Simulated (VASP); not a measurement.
# LiGa (Fd-3m) in VASP: a series of runs, part 2 of 2

VASP 6.6.1.

### Step 3. Single point, r2SCAN (14.23 Å³/atom)

This run uses another cell than the first one, of 14.23 Å³/atom.

The input, POSCAR:

```
LiGa
1.0
    0.0000000000      3.0533413040      3.0533413040
    3.0533413040      0.0000000000      3.0533413040
    3.0533413040      3.0533413040      0.0000000000
Li Ga
2 2
Direct
    0.0000000000      0.0000000000      0.0000000000
    0.2500000000      0.2500000000      0.2500000000
    0.5000000000      0.5000000000      0.5000000000
    0.7500000000      0.7500000000      0.7500000000
```

The input, INCAR.step1:

```
SYSTEM = LiGa
PREC = Accurate
ENCUT = 520
ISMEAR = 0
SIGMA = 0.1
LREAL = .False.
LASPH = .True.
NELM = 60
NBANDS = 24
GGA = PE
ALGO = Normal
EDIFF = 1E-4
LWAVE = .True.
LCHARG = .False.
```

The input, INCAR.step2:

```
SYSTEM = LiGa
PREC = Accurate
ENCUT = 520
EDIFF = 1E-7
ISMEAR = 0
SIGMA = 0.1
LREAL = .False.
LASPH = .True.
NELM = 60
ALGO = Normal
ISIF = 2
LWAVE = .False.
LCHARG = .True.
METAGGA = R2SCAN
LMIXTAU = .True.
LELF = .True.
LVHAR = .True.
NBANDS = 24
ISTART = 1
```

The input, KPOINTS:

```
Automatic mesh
0
Gamma
  12 12 12
  0 0 0
```

Potentials or basis: VASP PAW PBE potentials, release 64 (Li_sv, Ga_d).

On the command line:

```sh
$ cat potpaw_PBE.64/Li_sv/POTCAR potpaw_PBE.64/Ga_d/POTCAR > POTCAR
$ cp INCAR.step1 INCAR
$ mpirun -np 1 vasp_std > vasp.out
$ cp INCAR.step2 INCAR
$ mpirun -np 1 vasp_std > vasp.out
```

OUTCAR:

```text
SYSTEM = LiGa
   PREC = Accurate
   ENCUT = 520
   EDIFF = 1E-7
   ISMEAR = 0
   LREAL = .False.
   LASPH = .True.
   NELM = 60
   ISIF = 2
   METAGGA = R2SCAN
   ISTART = 1

 ion  position               nearest neighbor table
   1  0.000  0.000  0.000-   4 2.64   4 2.64   4 2.64   4 2.64
   2  0.250  0.250  0.250-   3 2.64   3 2.64   3 2.64   3 2.64
   3  0.500  0.500  0.500-   2 2.64   2 2.64   2 2.64   2 2.64   4 2.64   4 2.64   4 2.64   4 2.64

   4  0.750  0.750  0.750-   3 2.64   3 2.64   3 2.64   1 2.64   3 2.64   1 2.64   1 2.64   1 2.64

  LATTYP: Found a face centered cubic cell.
 ALAT       =     6.1066826080

  Lattice vectors:

 A1 = (   0.0000000000,   3.0533413040,   3.0533413040)
 A2 = (   3.0533413040,   0.0000000000,   3.0533413040)
 A3 = (   3.0533413040,   3.0533413040,   0.0000000000)

Analysis of symmetry for initial positions (statically):
=====================================================================
 Subroutine PRICEL returns:
 Original cell was already a primitive cell.

 Routine SETGRP: Setting up the symmetry group for a
 face centered cubic supercell.

 Subroutine GETGRP returns: Found 48 space group operations
 (whereof 24 operations were pure point group operations)
 out of a pool of 48 trial point group operations.

The static configuration has the point symmetry T_d .
 The point group associated with its full space group is O_h .

Analysis of symmetry for dynamics (positions and initial velocities):
=====================================================================
 Subroutine PRICEL returns:
 Original cell was already a primitive cell.

 Routine SETGRP: Setting up the symmetry group for a
 face centered cubic supercell.

 Subroutine GETGRP returns: Found 48 space group operations
 (whereof 24 operations were pure point group operations)
 out of a pool of 48 trial point group operations.

The dynamic configuration has the point symmetry T_d .
 The point group associated with its full space group is O_h .

 Subroutine INISYM returns: Found 48 space group operations
 (whereof 24 operations are pure point group operations),
 and found     1 'primitive' translations

----------------------------------------------------------------------------------------

                                     Primitive cell

  volume of cell :      56.9319

  direct lattice vectors                    reciprocal lattice vectors
     0.000000000  3.053341304  3.053341304    -0.163755031  0.163755031  0.163755031
     3.053341304  0.000000000  3.053341304     0.163755031 -0.163755031  0.163755031
     3.053341304  3.053341304  0.000000000     0.163755031  0.163755031 -0.163755031

  length of vectors
     4.318076683  4.318076683  4.318076683     0.283632034  0.283632034  0.283632034

  position of ions in fractional coordinates (direct lattice)
     0.000000000  0.000000000  0.000000000
     0.250000000  0.250000000  0.250000000
     0.500000000  0.500000000  0.500000000
     0.750000000  0.750000000  0.750000000

  ion indices of the primitive-cell ions
   primitive index   ion index
                 1           1
                 2           2
                 3           3
                 4           4

[... 25 lines left out ...]

 Following reciprocal coordinates:
            Coordinates               Weight
  0.000000  0.000000  0.000000      1.000000
  0.083333  0.000000  0.000000      8.000000
  0.166667  0.000000  0.000000      8.000000
  0.250000  0.000000  0.000000      8.000000
  0.333333  0.000000  0.000000      8.000000
  0.416667  0.000000  0.000000      8.000000
[... 16 lines left out ...]
  0.500000  0.166667  0.000000     24.000000
 -0.416667  0.166667  0.000000     24.000000
 [... further k-points ...]
   k-points           NKPTS =     72   k-points in BZ     NKDIM =     72   number of bands    NBANDS=     24
   number of dos      NEDOS =    301   number of ions     NIONS =      4
   total plane-waves  NPLWV =  32768
   dimension x,y,z NGX =    32 NGY =   32 NGZ =   32
   dimension x,y,z NGXF=    64 NGYF=   64 NGZF=   64
   ions per type =               2   2
   NGX,Y,Z   is equivalent  to a cutoff of  12.32, 12.32, 12.32 a.u.
   NGXF,Y,Z  is equivalent  to a cutoff of  24.64, 24.64, 24.64 a.u.
 SYSTEM =  LiGa
   PREC   = accura    normal or accurate (medium, high low for compatibility)
   ISTART =      1    job   : 0-new  1-cont  2-samecut
   ICHARG =      0    charge: 1-file 2-atom 10-const
   ISPIN  =      1    spin polarized calculation?
   LNONCOLLINEAR =      F non collinear calculations
   LSORBIT =      F    spin-orbit coupling
   LASPH  =      T    aspherical Exc in radial PAW
   ENCUT  =  520.0 eV  38.22 Ry    6.18 a.u.   8.03  8.03  8.03*2*pi/ulx,y,z
   NELM   =     60;   NELMIN=  2; NELMDL=  0     # of ELM steps
   EDIFF  = 0.1E-06   stopping-criterion for ELM
   LREAL  =      F    real-space projection
   EDIFFG = 0.1E-05   stopping-criterion for IOM
   NSW    =      0    number of steps for IOM
   IBRION =     -1    ionic relax: 0-MD 1-quasi-New 2-CG
   NFREE  =      0    steps in history (QN), initial steepest desc. (CG)
   ISIF   =      2    stress and relaxation
   ISYM   =      2    0-nonsym 1-usesym 2-fastsym
   POTIM  = 0.5000    time-step for ionic-motion
   TEBEG  =    0.0;   TEEND  =   0.0 temperature during run
   PSTRESS=    0.0 pullay stress
   NELECT =      32.0000    total number of electrons
   NUPDOWN=      -1.0000    fix difference up-down
   EMIN   =  10.00;   EMAX   =-10.00  energy-range for DOS
   EFERMI =   0.00;   METHOD = LEGACY
   ISMEAR =     0;   SIGMA  =   0.10  broadening in eV -4-tet -1-fermi 0-gaus
   EFERMI_NEDOS =   21; number of points for ismear=-14 and -15
   IALGO  =     38    algorithm
   IMIX   =      4    mixing-type and parameters
     AMIX     =   0.40;   BMIX     =  1.00
     AMIX_MAG =   1.60;   BMIX_MAG =  1.00
  volume/ion in A,a.u.               =      14.23        96.05
  Fermi-wavevector in a.u.,A,eV,Ry     =   1.351054  2.553122 24.835364  1.825348
  Thomas-Fermi vector in A             =   2.478508
   LORBIT       =      0    0 simple, 1 ext, 2 COOP (PROOUT), +10 PAW based schemes
   METAGGA = R2SCAN    functional components
   LHFCALC =     F    Hartree Fock is set to
   AEXX    =    0.0000 exact exchange contribution
   IVDW    =     0    specifies the selected vdW correction
   LEPSILON=     F    determine dielectric tensor
   LRPA    =     F    only Hartree local field effects (RPA)
 non-spin polarized calculation
 Gauss-broadening in eV      SIGMA  =   0.10
  energy-cutoff  :      520.00
  volume of cell :       56.93
 maximum number of plane-waves:      1552
   NGX = 17   NGY = 17   NGZ = 17

 number of electron      31.9999949 magnetization

 Free energy of the ion-electron system (eV)
  ---------------------------------------------------
  ext. energy  EPLUGINS =         0.00000000
  ---------------------------------------------------
  free energy    TOTEN  =       -29.17296896 eV

  energy without entropy =      -29.17122238  energy(sigma->0) =      -29.17209567

 E-fermi :   6.0377     XC(G=0): -11.1672

 val. band max:        5.8345980462   @ k =   0.0833   0.0000   0.0000
 cond. band min:       6.0503991841   @ k =   0.4167   0.4167   0.0000
 fundamental gap:      0.2158011379
 Fermi energy:         6.0377129275

 k-point     1 :       0.0000    0.0000    0.0000
  band No.  band energies     occupation
      1     -43.4576      2.00000
      2     -43.4020      2.00000
      3     -10.3723      2.00000
      4     -10.3723      2.00000
      5     -10.3723      2.00000
      6     -10.3505      2.00000
[... 637 lines left out ...]
     23      14.0392      0.00000
     24      17.1595      0.00000

 [... further k-points ...]

------------------------ aborting loop because EDIFF is reached ----------------------------------------

  FORCE on cell =-STRESS in cart. coord.  units (eV):
  Direction    XX          YY          ZZ          XY          YZ          ZX
  --------------------------------------------------------------------------------------
  -------------------------------------------------------------------------------------
  Total        0.5499628      0.5499628      0.5499628      0.0000000     -0.0000000      0.0000000
  in kB       15.4770368     15.4770368     15.4770368      0.0000000     -0.0000000      0.0000000
  external PRESSURE =      15.4770368 kB  Pullay stress =       0.0000000 kB

 VOLUME and BASIS-vectors are now :
 -----------------------------------------------------------------------------
  energy-cutoff  :      520.00
  volume of cell :       56.93
      direct lattice vectors                 reciprocal lattice vectors
     0.000000000  3.053341304  3.053341304    -0.163755031  0.163755031  0.163755031
     3.053341304  0.000000000  3.053341304     0.163755031 -0.163755031  0.163755031
     3.053341304  3.053341304  0.000000000     0.163755031  0.163755031 -0.163755031

 POSITION                                       TOTAL-FORCE (eV/Angst)
 -----------------------------------------------------------------------------------
      0.00000      0.00000      0.00000        -0.000000     -0.000000      0.000000
      1.52667      1.52667      1.52667        -0.000000     -0.000000     -0.000000
      3.05334      3.05334      3.05334         0.000000      0.000000      0.000000
      4.58001      4.58001      4.58001        -0.000000     -0.000000     -0.000000
 -----------------------------------------------------------------------------------
    total drift:                                0.000000     -0.000000      0.000000

  FREE ENERGIE OF THE ION-ELECTRON SYSTEM (eV)
  ---------------------------------------------------
  free  energy   TOTEN  =       -29.1729689604 eV

  energy  without entropy=      -29.1712223813  energy(sigma->0) =      -29.17209567
```

It took 6.5 min on 1 thread of Oxide Virtual Turin-like, shared host; peak memory 0.21 GiB.

What came out:

```yaml
Free_energy: -29.1730 eV
Band_gap_on_the_k_mesh: zero (bands 16 and 17 overlap by 0.20 eV)
```

Caveat: the cutoff is under 1.25 times the usual one of these potentials, so pressure, stress and relaxed cells hold a basis-set (Pulay) error; the PAW data sets were made with another functional, which shifts forces and pressure a little.

### Step 4. Single point, r2SCAN

This run uses another cell than the first one, of 14.67 Å³/atom.

The input, POSCAR:

```
LiGa
1.0
    0.0000000000      3.0845000000      3.0845000000
    3.0845000000      0.0000000000      3.0845000000
    3.0845000000      3.0845000000      0.0000000000
Li Ga
2 2
Direct
    0.0000000000      0.0000000000      0.0000000000
    0.2500000000      0.2500000000      0.2500000000
    0.5000000000      0.5000000000      0.5000000000
    0.7500000000      0.7500000000      0.7500000000
```

The input, INCAR.step1:

```
PREC = Accurate
ENCUT = 520
ISMEAR = 0
SIGMA = 0.1
LREAL = False
LASPH = True
NELM = 80
NBANDS = 24
GGA = PE
ALGO = Normal
EDIFF = 1E-4
LWAVE = True
LCHARG = False
```

The input, INCAR.step2:

```
PREC = Accurate
ENCUT = 520
EDIFF = 1E-6
ISMEAR = 0
SIGMA = 0.1
LREAL = False
LASPH = True
NELM = 80
ALGO = Normal
ISIF = 2
LWAVE = False
LCHARG = True
METAGGA = R2SCAN
LMIXTAU = True
LELF = True
LVHAR = True
NBANDS = 24
ISTART = 1
```

The input, KPOINTS:

```
Automatic mesh
0
Gamma
  12 12 12
```

Potentials or basis: VASP PAW PBE potentials, release 64 (Li_sv, Ga_d).

On the command line:

```sh
$ cat potpaw_PBE.64/Li_sv/POTCAR potpaw_PBE.64/Ga_d/POTCAR > POTCAR
$ cp INCAR.step1 INCAR
$ mpirun -np 1 vasp_std > vasp.out
$ cp INCAR.step2 INCAR
$ mpirun -np 1 vasp_std > vasp.out
```

OUTCAR:

```text
PREC = Accurate
   ENCUT = 520
   EDIFF = 1E-6
   ISMEAR = 0
   LREAL = False
   LASPH = True
   NELM = 80
   ISIF = 2
   METAGGA = R2SCAN
   ISTART = 1

 ion  position               nearest neighbor table
   1  0.000  0.000  0.000-   4 2.67   4 2.67   4 2.67   4 2.67
   2  0.250  0.250  0.250-   3 2.67   3 2.67   3 2.67   3 2.67
   3  0.500  0.500  0.500-   2 2.67   2 2.67   2 2.67   4 2.67   4 2.67   4 2.67   4 2.67   2 2.67

   4  0.750  0.750  0.750-   3 2.67   3 2.67   3 2.67   1 2.67   1 2.67   1 2.67   3 2.67   1 2.67

  LATTYP: Found a face centered cubic cell.
 ALAT       =     6.1690000000

  Lattice vectors:

 A1 = (   0.0000000000,   3.0845000000,   3.0845000000)
 A2 = (   3.0845000000,   0.0000000000,   3.0845000000)
 A3 = (   3.0845000000,   3.0845000000,   0.0000000000)

Analysis of symmetry for initial positions (statically):
=====================================================================
 Subroutine PRICEL returns:
 Original cell was already a primitive cell.

 Routine SETGRP: Setting up the symmetry group for a
 face centered cubic supercell.

 Subroutine GETGRP returns: Found 48 space group operations
[... 171 lines left out ...]
 E-fermi :   5.7451     XC(G=0): -11.0169

 val. band max:        5.5985488829   @ k =   0.0833   0.0000   0.0000
 cond. band min:       5.7495015745   @ k =   0.5000   0.0000   0.0000
 fundamental gap:      0.1509526917
 Fermi energy:         5.7450900124

 k-point     1 :       0.0000    0.0000    0.0000
  band No.  band energies     occupation
      1     -43.7233      2.00000
      2     -43.6735      2.00000
      3     -10.5647      2.00000
      4     -10.5647      2.00000
      5     -10.5647      2.00000
      6     -10.5438      2.00000
[... 637 lines left out ...]
     23      13.6127      0.00000
     24      16.6377      0.00000

 [... further k-points ...]

------------------------ aborting loop because EDIFF is reached ----------------------------------------

  FORCE on cell =-STRESS in cart. coord.  units (eV):
  Direction    XX          YY          ZZ          XY          YZ          ZX
  --------------------------------------------------------------------------------------
  -------------------------------------------------------------------------------------
  Total       -0.0661889     -0.0661889     -0.0661889      0.0000000      0.0000000      0.0000000
  in kB       -1.8068063     -1.8068063     -1.8068063      0.0000000      0.0000000      0.0000000
  external PRESSURE =      -1.8068063 kB  Pullay stress =       0.0000000 kB

 VOLUME and BASIS-vectors are now :
 -----------------------------------------------------------------------------
  energy-cutoff  :      520.00
  volume of cell :       58.69
      direct lattice vectors                 reciprocal lattice vectors
     0.000000000  3.084500000  3.084500000    -0.162100827  0.162100827  0.162100827
     3.084500000  0.000000000  3.084500000     0.162100827 -0.162100827  0.162100827
     3.084500000  3.084500000  0.000000000     0.162100827  0.162100827 -0.162100827

 POSITION                                       TOTAL-FORCE (eV/Angst)
 -----------------------------------------------------------------------------------
      0.00000      0.00000      0.00000        -0.000000     -0.000000      0.000000
      1.54225      1.54225      1.54225        -0.000000     -0.000000     -0.000000
      3.08450      3.08450      3.08450        -0.000000     -0.000000     -0.000000
      4.62675      4.62675      4.62675         0.000000      0.000000      0.000000
 -----------------------------------------------------------------------------------
    total drift:                                0.000000     -0.000000      0.000000

  FREE ENERGIE OF THE ION-ELECTRON SYSTEM (eV)
  ---------------------------------------------------
  free  energy   TOTEN  =       -29.1813509810 eV

  energy  without entropy=      -29.1795911432  energy(sigma->0) =      -29.18047106
```

OSZICAR.step1:

```text
N       E                     dE             d eps       ncg     rms          rms(c)
DAV:   1     0.185133860057E+03    0.18513E+03   -0.14678E+04  3544   0.217E+03
DAV:   2     0.109693863551E+02   -0.17416E+03   -0.16644E+03  3696   0.435E+02
DAV:   3    -0.962283947835E+01   -0.20592E+02   -0.20325E+02  5304   0.108E+02
DAV:   4    -0.110148089792E+02   -0.13920E+01   -0.13674E+01  5224   0.232E+01
DAV:   5    -0.110711520746E+02   -0.56343E-01   -0.56299E-01  4704   0.378E+00    0.226E+00
DAV:   6    -0.109489223604E+02    0.12223E+00   -0.26975E-01  4416   0.742E+00    0.113E+00
DAV:   7    -0.109284567337E+02    0.20466E-01   -0.35179E-02  4888   0.202E+00    0.353E-01
DAV:   8    -0.109251643185E+02    0.32924E-02   -0.65025E-03  5504   0.854E-01    0.565E-02
DAV:   9    -0.109252250894E+02   -0.60771E-04   -0.61730E-04  4120   0.174E-01
   1 F= -.10925225E+02 E0= -.10923180E+02  d E =-.408953E-02
```

Wall time 6.8 min (1 thread of Oxide Virtual Turin-like, shared host); peak memory 0.21 GiB.

Results:

| Item | Value |
| --- | --- |
| Free energy | -29.1814 eV |
| Band gap on the k mesh | zero (bands 16 and 17 overlap by 0.25 eV) |

Caveat: the cutoff is under 1.25 times the usual one of these potentials, so pressure, stress and relaxed cells hold a basis-set (Pulay) error; the PAW data sets were made with another functional, which shifts forces and pressure a little.

### Step 5. Overview

```tsv
cell	gap on the mesh (eV)
a = 4.273 Å, angles 60.0°, 4 atoms	none
a = 4.318 Å, angles 60.0°, 4 atoms	none
a = 4.362 Å, angles 60.0°, 4 atoms	none
```

Alike in all rows: task single point; level r2SCAN; potentials or basis VASP PAW PBE potentials, release 64 (Li_sv, Ga_d); no spin polarisation; k mesh 12 × 12 × 12; cutoff (eV) 520; smearing gaussian 0.1 eV.

Caveats: the cutoff is under 1.25 times the usual one of these potentials, so pressure, stress and relaxed cells hold a basis-set (Pulay) error; the PAW data sets were made with another functional, which shifts forces and pressure a little.

Total energies depend on the potentials used, so only differences within one code and one set of settings carry meaning.
